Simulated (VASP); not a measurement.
# TiPd2 (Immm) in VASP: notebook

The runs below take TiPd2 through single point, with PBEsol.

All numbers are computed with VASP 6.6.1; they aren't measurements. Logs are shortened: lines on timing, memory, paths and dates and some standing lists are left out, and cuts for length are marked.

## 1. The cell of the first run

Symmetry: Immm, No. 71, orthorhombic system. The conventional cell has a = 3.051 Å, b = 3.369 Å, c = 8.534 Å, α = 90.00°, β = 90.00°, γ = 90.00°. Within 3.5 Å of Pd (site symmetry mm2) lie 5 Ti at 2.64 to 2.92 Å and 9 Pd at 2.69 to 3.37 Å. Ti (site symmetry mmm) has 10 Pd at 2.64 to 2.92 Å and 4 Ti at 3.05 to 3.37 Å within 3.5 Å.

## 2. Single point, PBEsol (14.62 Å³/atom)

The input, INCAR:

```
SYSTEM = TiPd2
  ALGO = Fast
  EDIFF = 1E-6
  ENCUT = 520
  GGA = PS
  ISIF = 2
  ISMEAR = -1
  LASPH = .TRUE.
  LCHARG = .FALSE.
  LREAL = .FALSE.
  LWAVE = .FALSE.
  NBANDS = 23
  NELM = 80
  PREC = Accurate
  SIGMA = 0.05
```

The input, KPOINTS:

```
k-points
0
G
  11 11 11
  0 0 0
```

The input, POSCAR:

```
TiPd2
1.0
   -1.5253340462      1.6843792047      4.2671001290
    1.5253340462     -1.6843792047      4.2671001290
    1.5253340462      1.6843792047     -4.2671001290
Pd Ti
2 1
Direct
    0.3423438700      0.3423438700      0.0000000000
    0.6576561300      0.6576561300      0.0000000000
    0.0000000000      0.0000000000      0.0000000000
```

Potentials or basis: VASP PAW PBE potentials, release 64 (Pd, Ti_sv).

Started as:

```
$ cat potpaw_PBE.64/Pd/POTCAR potpaw_PBE.64/Ti_sv/POTCAR > POTCAR
$ mpirun -np 1 vasp_std > vasp.out
```

OUTCAR:

```text
SYSTEM = TiPd2
   EDIFF = 1E-6
   ENCUT = 520
   GGA = PS
   ISIF = 2
   ISMEAR = -1
   LASPH = .TRUE.
   LREAL = .FALSE.
   NELM = 80
   PREC = Accurate

 ion  position               nearest neighbor table
   1  0.342  0.342  0.000-   3 2.64   3 2.64   3 2.64   3 2.64   2 2.69   2 2.77   2 2.77   2 2.77
                             2 2.77   3 2.92
   2  0.658  0.658  0.000-   3 2.64   3 2.64   3 2.64   3 2.64   1 2.69   1 2.77   1 2.77   1 2.77
                             1 2.77   3 2.92
   3  0.000  0.000  0.000-   2 2.64   1 2.64   2 2.64   1 2.64   2 2.64   1 2.64   1 2.64   2 2.64
                             1 2.92   2 2.92

  LATTYP: Found a body centered orthorhombic cell.
 ALAT       =     3.0506680924
 B/A-ratio  =     1.1042690674
 C/A-ratio  =     2.7974856653

  Lattice vectors:

 A1 = (  -1.5253340462,   1.6843792047,   4.2671001290)
 A2 = (   1.5253340462,  -1.6843792047,   4.2671001290)
 A3 = (   1.5253340462,   1.6843792047,  -4.2671001290)

Analysis of symmetry for initial positions (statically):
=====================================================================
 Subroutine PRICEL returns:
 Original cell was already a primitive cell.

 Routine SETGRP: Setting up the symmetry group for a
 body centered orthorhombic supercell.

 Subroutine GETGRP returns: Found  8 space group operations
 (whereof  8 operations were pure point group operations)
 out of a pool of  8 trial point group operations.

The static configuration has the point symmetry D_2h.

Analysis of symmetry for dynamics (positions and initial velocities):
=====================================================================
 Subroutine PRICEL returns:
 Original cell was already a primitive cell.

 Routine SETGRP: Setting up the symmetry group for a
 body centered orthorhombic supercell.

 Subroutine GETGRP returns: Found  8 space group operations
 (whereof  8 operations were pure point group operations)
 out of a pool of  8 trial point group operations.

The dynamic configuration has the point symmetry D_2h.

 Subroutine INISYM returns: Found  8 space group operations
 (whereof  8 operations are pure point group operations),
 and found     1 'primitive' translations

----------------------------------------------------------------------------------------

                                     Primitive cell

  volume of cell :      43.8528

  direct lattice vectors                    reciprocal lattice vectors
    -1.525334046  1.684379205  4.267100129     0.000000000  0.296845270  0.117175596
     1.525334046 -1.684379205  4.267100129     0.327797050  0.000000000  0.117175596
     1.525334046  1.684379205 -4.267100129     0.327797050  0.296845270  0.000000000

  length of vectors
     4.834451444  4.834451444  4.834451444     0.319135135  0.348110652  0.442230732

  position of ions in fractional coordinates (direct lattice)
     0.342343870  0.342343870  0.000000000
     0.657656130  0.657656130  0.000000000
     0.000000000  0.000000000  0.000000000

  ion indices of the primitive-cell ions
   primitive index   ion index
                 1           1
                 2           2
                 3           3

----------------------------------------------------------------------------------------

 KPOINTS: k-points

Automatic generation of k-mesh.
 Grid dimensions read from file:
 generate k-points for:   11   11   11

 Generating k-lattice:

  Cartesian coordinates                     Fractional coordinates (reciprocal lattice)
     0.000000000  0.026985934  0.010652327     0.090909091  0.000000000  0.000000000
     0.029799732  0.000000000  0.010652327    -0.000000000  0.090909091  0.000000000
     0.029799732  0.026985934  0.000000000    -0.000000000  0.000000000  0.090909091

  Length of vectors
     0.029012285  0.031646423  0.040202794

  Shift w.r.t. Gamma in fractional coordinates (k-lattice)
     0.000000000  0.000000000  0.000000000

 Subroutine IBZKPT returns following result:
 ===========================================

 Found    216 irreducible k-points:

 Following reciprocal coordinates:
            Coordinates               Weight
  0.000000  0.000000  0.000000      1.000000
  0.090909  0.000000 -0.000000      4.000000
  0.181818  0.000000 -0.000000      4.000000
  0.272727  0.000000 -0.000000      4.000000
  0.363636  0.000000 -0.000000      4.000000
  0.454545  0.000000  0.000000      4.000000
[... 16 lines left out ...]
  0.454545  0.181818  0.000000      8.000000
 -0.454545  0.181818  0.000000      8.000000
 [... further k-points ...]
   k-points           NKPTS =    216   k-points in BZ     NKDIM =    216   number of bands    NBANDS=     23
   number of dos      NEDOS =    301   number of ions     NIONS =      3
   total plane-waves  NPLWV =  46656
   dimension x,y,z NGX =    36 NGY =   36 NGZ =   36
   dimension x,y,z NGXF=    72 NGYF=   72 NGZF=   72
   ions per type =               2   1
   NGX,Y,Z   is equivalent  to a cutoff of  12.38, 12.38, 12.38 a.u.
   NGXF,Y,Z  is equivalent  to a cutoff of  24.76, 24.76, 24.76 a.u.
 SYSTEM =  TiPd2
   PREC   = accura    normal or accurate (medium, high low for compatibility)
   ISTART =      0    job   : 0-new  1-cont  2-samecut
   ICHARG =      2    charge: 1-file 2-atom 10-const
   ISPIN  =      1    spin polarized calculation?
   LNONCOLLINEAR =      F non collinear calculations
   LSORBIT =      F    spin-orbit coupling
   LASPH  =      T    aspherical Exc in radial PAW
   ENCUT  =  520.0 eV  38.22 Ry    6.18 a.u.   8.99  8.99  8.99*2*pi/ulx,y,z
   NELM   =     80;   NELMIN=  2; NELMDL= -5     # of ELM steps
   EDIFF  = 0.1E-05   stopping-criterion for ELM
   LREAL  =      F    real-space projection
   EDIFFG = 0.1E-04   stopping-criterion for IOM
   NSW    =      0    number of steps for IOM
   IBRION =     -1    ionic relax: 0-MD 1-quasi-New 2-CG
   NFREE  =      0    steps in history (QN), initial steepest desc. (CG)
   ISIF   =      2    stress and relaxation
   ISYM   =      2    0-nonsym 1-usesym 2-fastsym
   POTIM  = 0.5000    time-step for ionic-motion
   TEBEG  =    0.0;   TEEND  =   0.0 temperature during run
   PSTRESS=    0.0 pullay stress
   NELECT =      32.0000    total number of electrons
   NUPDOWN=      -1.0000    fix difference up-down
   EMIN   =  10.00;   EMAX   =-10.00  energy-range for DOS
   EFERMI =   0.00;   METHOD = LEGACY
   ISMEAR =    -1;   SIGMA  =   0.05  broadening in eV -4-tet -1-fermi 0-gaus
   EFERMI_NEDOS =   21; number of points for ismear=-14 and -15
   IALGO  =     68    algorithm
   IMIX   =      4    mixing-type and parameters
     AMIX     =   0.40;   BMIX     =  1.00
     AMIX_MAG =   1.60;   BMIX_MAG =  1.00
  volume/ion in A,a.u.               =      14.62        98.64
  Fermi-wavevector in a.u.,A,eV,Ry     =   1.473869  2.785209 29.555805  2.172290
  Thomas-Fermi vector in A             =   2.588710
   LORBIT       =      0    0 simple, 1 ext, 2 COOP (PROOUT), +10 PAW based schemes
   GGA     = PS    functional components
   LHFCALC =     F    Hartree Fock is set to
   AEXX    =    0.0000 exact exchange contribution
   IVDW    =     0    specifies the selected vdW correction
   LEPSILON=     F    determine dielectric tensor
   LRPA    =     F    only Hartree local field effects (RPA)
 non-spin polarized calculation
 RMM-DIIS sequential band-by-band and
  energy-cutoff  :      520.00
  volume of cell :       43.85
 maximum number of plane-waves:      1202
   NGX = 17   NGY = 17   NGZ = 17

 number of electron      32.0000001 magnetization

 Free energy of the ion-electron system (eV)
  ---------------------------------------------------
  ext. energy  EPLUGINS =         0.00000000
  ---------------------------------------------------
  free energy    TOTEN  =       -22.19987870 eV

  energy without entropy =      -22.18746447  energy(sigma->0) =      -22.19367159

 E-fermi :  10.3237     XC(G=0): -13.1230

 val. band max:       10.3194736545   @ k =  -0.4545   0.3636  -0.0000
 cond. band min:      10.3361509905   @ k =   0.4545   0.1818   0.0000
 fundamental gap:      0.0166773360
 Fermi energy:        10.3236814710

 k-point     1 :       0.0000    0.0000    0.0000
  band No.  band energies     occupation
      1     -46.6930      2.00000
      2     -23.0208      2.00000
      3     -22.9969      2.00000
      4     -22.9288      2.00000
      5       2.8580      2.00000
      6       5.6324      2.00000
[... 15 lines left out ...]
     22      16.0403      0.00000
     23      21.7459      0.00000

 k-point     2 :       0.0909    0.0000   -0.0000
  band No.  band energies     occupation
      1     -46.6924      2.00000
      2     -23.0199      2.00000
      3     -23.0041      2.00000
      4     -22.9285      2.00000
      5       3.0136      2.00000
      6       5.6079      2.00000
[... 15 lines left out ...]
     22      16.5316      0.00000
     23      20.1627      0.00000

 k-point     3 :       0.1818    0.0000   -0.0000
  band No.  band energies     occupation
      1     -46.6908      2.00000
      2     -23.0234      2.00000
      3     -23.0175      2.00000
      4     -22.9278      2.00000
      5       3.4606      2.00000
      6       5.5551      2.00000
[... 15 lines left out ...]
     22      16.8983      0.00000
     23      18.6878      0.00000
[... 495 lines left out ...]
 k-point    23 :       0.4545    0.1818    0.0000
  band No.  band energies     occupation
      1     -46.6793      2.00000
      2     -23.0767      2.00000
      3     -23.0050      2.00000
      4     -22.9922      2.00000
      5       5.3064      2.00000
      6       5.6534      2.00000
[... 15 lines left out ...]
     22      14.3069      0.00000
     23      19.0579      0.00000

 k-point    24 :      -0.4545    0.1818    0.0000
  band No.  band energies     occupation
      1     -46.6794      2.00000
      2     -23.0768      2.00000
      3     -23.0047      2.00000
      4     -22.9923      2.00000
      5       5.3544      2.00000
      6       5.4353      2.00000
[... 15 lines left out ...]
     22      14.7130      0.00000
     23      18.7841      0.00000

 [... further k-points ...]

------------------------ aborting loop because EDIFF is reached ----------------------------------------

  FORCE on cell =-STRESS in cart. coord.  units (eV):
  Direction    XX          YY          ZZ          XY          YZ          ZX
  --------------------------------------------------------------------------------------
  -------------------------------------------------------------------------------------
  Total        0.6591295      1.1070232      0.9624744      0.0000000      0.0000000      0.0000000
  in kB       24.0815071     40.4454463     35.1643099      0.0000000      0.0000000      0.0000000
  external PRESSURE =      33.2304211 kB  Pullay stress =       0.0000000 kB

 VOLUME and BASIS-vectors are now :
 -----------------------------------------------------------------------------
  energy-cutoff  :      520.00
  volume of cell :       43.85
      direct lattice vectors                 reciprocal lattice vectors
    -1.525334046  1.684379205  4.267100129     0.000000000  0.296845270  0.117175596
     1.525334046 -1.684379205  4.267100129     0.327797050  0.000000000  0.117175596
     1.525334046  1.684379205 -4.267100129     0.327797050  0.296845270  0.000000000

 POSITION                                       TOTAL-FORCE (eV/Angst)
 -----------------------------------------------------------------------------------
      0.00000      0.00000      2.92163         0.000000     -0.000000     -0.113688
      0.00000      0.00000      5.61257        -0.000000     -0.000000      0.113688
      0.00000      0.00000      0.00000        -0.000000      0.000000      0.000000
 -----------------------------------------------------------------------------------
    total drift:                               -0.000000     -0.000000      0.000000

  FREE ENERGIE OF THE ION-ELECTRON SYSTEM (eV)
  ---------------------------------------------------
  free  energy   TOTEN  =       -22.1998787031 eV

  energy  without entropy=      -22.1874644699  energy(sigma->0) =      -22.19367159
```

Wall time 19 min (1 thread of Intel Xeon 8259CL, shared host); peak memory 0.37 GiB.

Results:

```
Free energy            : -22.1999 eV
Pressure               : 3.3 GPa
Largest force          : 0.114 eV/Å
Band gap on the k mesh : zero (bands 16 and 17 overlap by 1.31 eV)
```

Forces in eV/Å, atoms in the order of the input:
```
Pd   0.000  0.000 -0.114
Pd   0.000  0.000  0.114
Ti   0.000  0.000  0.000
```

Levels at points of the mesh, in eV from the Fermi level:
| k point | band 14 | band 15 | band 16 | band 17 | band 18 | band 19 |
| --- | --- | --- | --- | --- | --- | --- |
| (0.00, 0.00, 0.00) | -2.37 | -1.51 | -0.62 | 0.63 | 0.91 | 1.24 |

Caveat: the cell stands under pressure; the PAW data sets were made with another functional, which shifts forces and pressure a little.

## 3. Single point, PBEsol (14.92 Å³/atom)

This run uses another cell than the first one, of 14.92 Å³/atom.

The input, INCAR:

```
PREC     = Accurate       # precision mode
ENCUT    = 520            # plane-wave cutoff, eV
EDIFF    = 1E-6           # SCF threshold, eV
ISMEAR   = -1             # smearing method
SIGMA    = 0.05           # smearing width, eV
LREAL    = False          # projectors in reciprocal space
LASPH    = True           # aspherical terms in the spheres
NELM     = 80             # most SCF steps
ALGO     = Fast           # electronic algorithm
ISIF     = 2              # what is computed and relaxed
LWAVE    = False          # write WAVECAR
LCHARG   = False          # write CHGCAR
GGA      = PS             # functional
NBANDS   = 23             # bands
```

The input, KPOINTS:

```
Automatic mesh
0
Gamma
  11 11 11
```

The input, POSCAR:

```
TiPd2
1.0
   -1.5358539238      1.6959959801      4.2965293357
    1.5358539238     -1.6959959801      4.2965293357
    1.5358539238      1.6959959801     -4.2965293357
Pd Ti
2 1
Direct
    0.3423438700      0.3423438700      0.0000000000
    0.6576561300      0.6576561300      0.0000000000
    0.0000000000      0.0000000000      0.0000000000
```

Potentials or basis: VASP PAW PBE potentials, release 64 (Pd, Ti_sv).

Started as:

```
$ cat potpaw_PBE.64/Pd/POTCAR potpaw_PBE.64/Ti_sv/POTCAR > POTCAR
$ mpirun -np 1 vasp_std > vasp.out
```

It took 20 min on 1 thread of Intel Xeon 8259CL, shared host; peak memory 0.38 GiB.

The run converged. Its results:

| Property | Result |
| --- | --- |
| Free energy | -22.2077 eV |
| Pressure | -0.7 GPa |
| Largest force | 0.057 eV/Å |
| Band gap on the k mesh | zero (bands 16 and 17 overlap by 1.27 eV) |

Forces on the atoms (eV/Å):
```
Pd   0.000  0.000 -0.057
Pd   0.000  0.000  0.057
Ti   0.000  0.000  0.000
```

Stress tensor (GPa, compression positive):
```
-1.39  0.00  0.00
 0.00 -0.08  0.00
 0.00  0.00 -0.66
```

Levels at points of the mesh, in eV from the Fermi level:
| k point | band 13 | band 14 | band 15 | band 16 | band 17 | band 18 | band 19 | band 20 |
| --- | --- | --- | --- | --- | --- | --- | --- | --- |
| (0.00, 0.00, 0.00) | -2.50 | -2.32 | -1.48 | -0.60 | 0.62 | 0.88 | 1.22 | 2.22 |

Caveat: the PAW data sets were made with another functional, which shifts forces and pressure a little.

(Continued in part 2 of 2.)
